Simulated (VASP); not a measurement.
A run of VASP 6.6.1:

Contents of POSCAR:

```
Si
1.0
   -2.4305043034      2.4305043034      1.2636044380
    2.4305043034     -2.4305043034      1.2636044380
    2.4305043034      2.4305043034     -1.2636044380
Si
2
Direct
    0.5000000000      0.5000000000      0.0000000000
    0.2500000000      0.7500000000      0.5000000000
```

INCAR.step1

```
  ALGO = Normal
  EDIFF = 1E-5
  ENCUT = 520
  GGA = PE
  ISIF = 2
  ISMEAR = -1
  LASPH = T
  LCHARG = F
  LREAL = F
  LWAVE = T
  NBANDS = 11
  NELM = 100
  PREC = Accurate
  SIGMA = 0.05
```

File INCAR.step2:

```
  AEXX = 0.25
  ALGO = Normal
  EDIFF = 1E-7
  ENCUT = 520
  GGA = PE
  ISIF = 2
  ISMEAR = -1
  ISTART = 1
  LASPH = T
  LCHARG = F
  LHFCALC = T
  LREAL = F
  LWAVE = F
  NBANDS = 11
  NELM = 100
  PREC = Accurate
  PRECFOCK = Normal
  SIGMA = 0.05
```

File KPOINTS:

```
k-points
0
Gamma
  6 6 6
```

Potentials or basis: VASP PAW PBE potentials, release 64 (Si).

Launch:

```sh
$ cat potpaw_PBE.64/Si/POTCAR > POTCAR
$ cp INCAR.step1 INCAR
$ mpirun -np 1 vasp_std > vasp.out
$ cp INCAR.step2 INCAR
$ mpirun -np 1 vasp_std > vasp.out
```

Hardware: 1 thread of Intel(R) Xeon(R) Platinum 8559C (Emerald Rapids), on a shared host.

Problem. How long does it take, and how much memory?

Solution. It took 13 min on 1 thread of Intel(R) Xeon(R) Platinum 8559C (Emerald Rapids), with other jobs on the host, peak memory 0.17 GiB. Counts: k points 30.
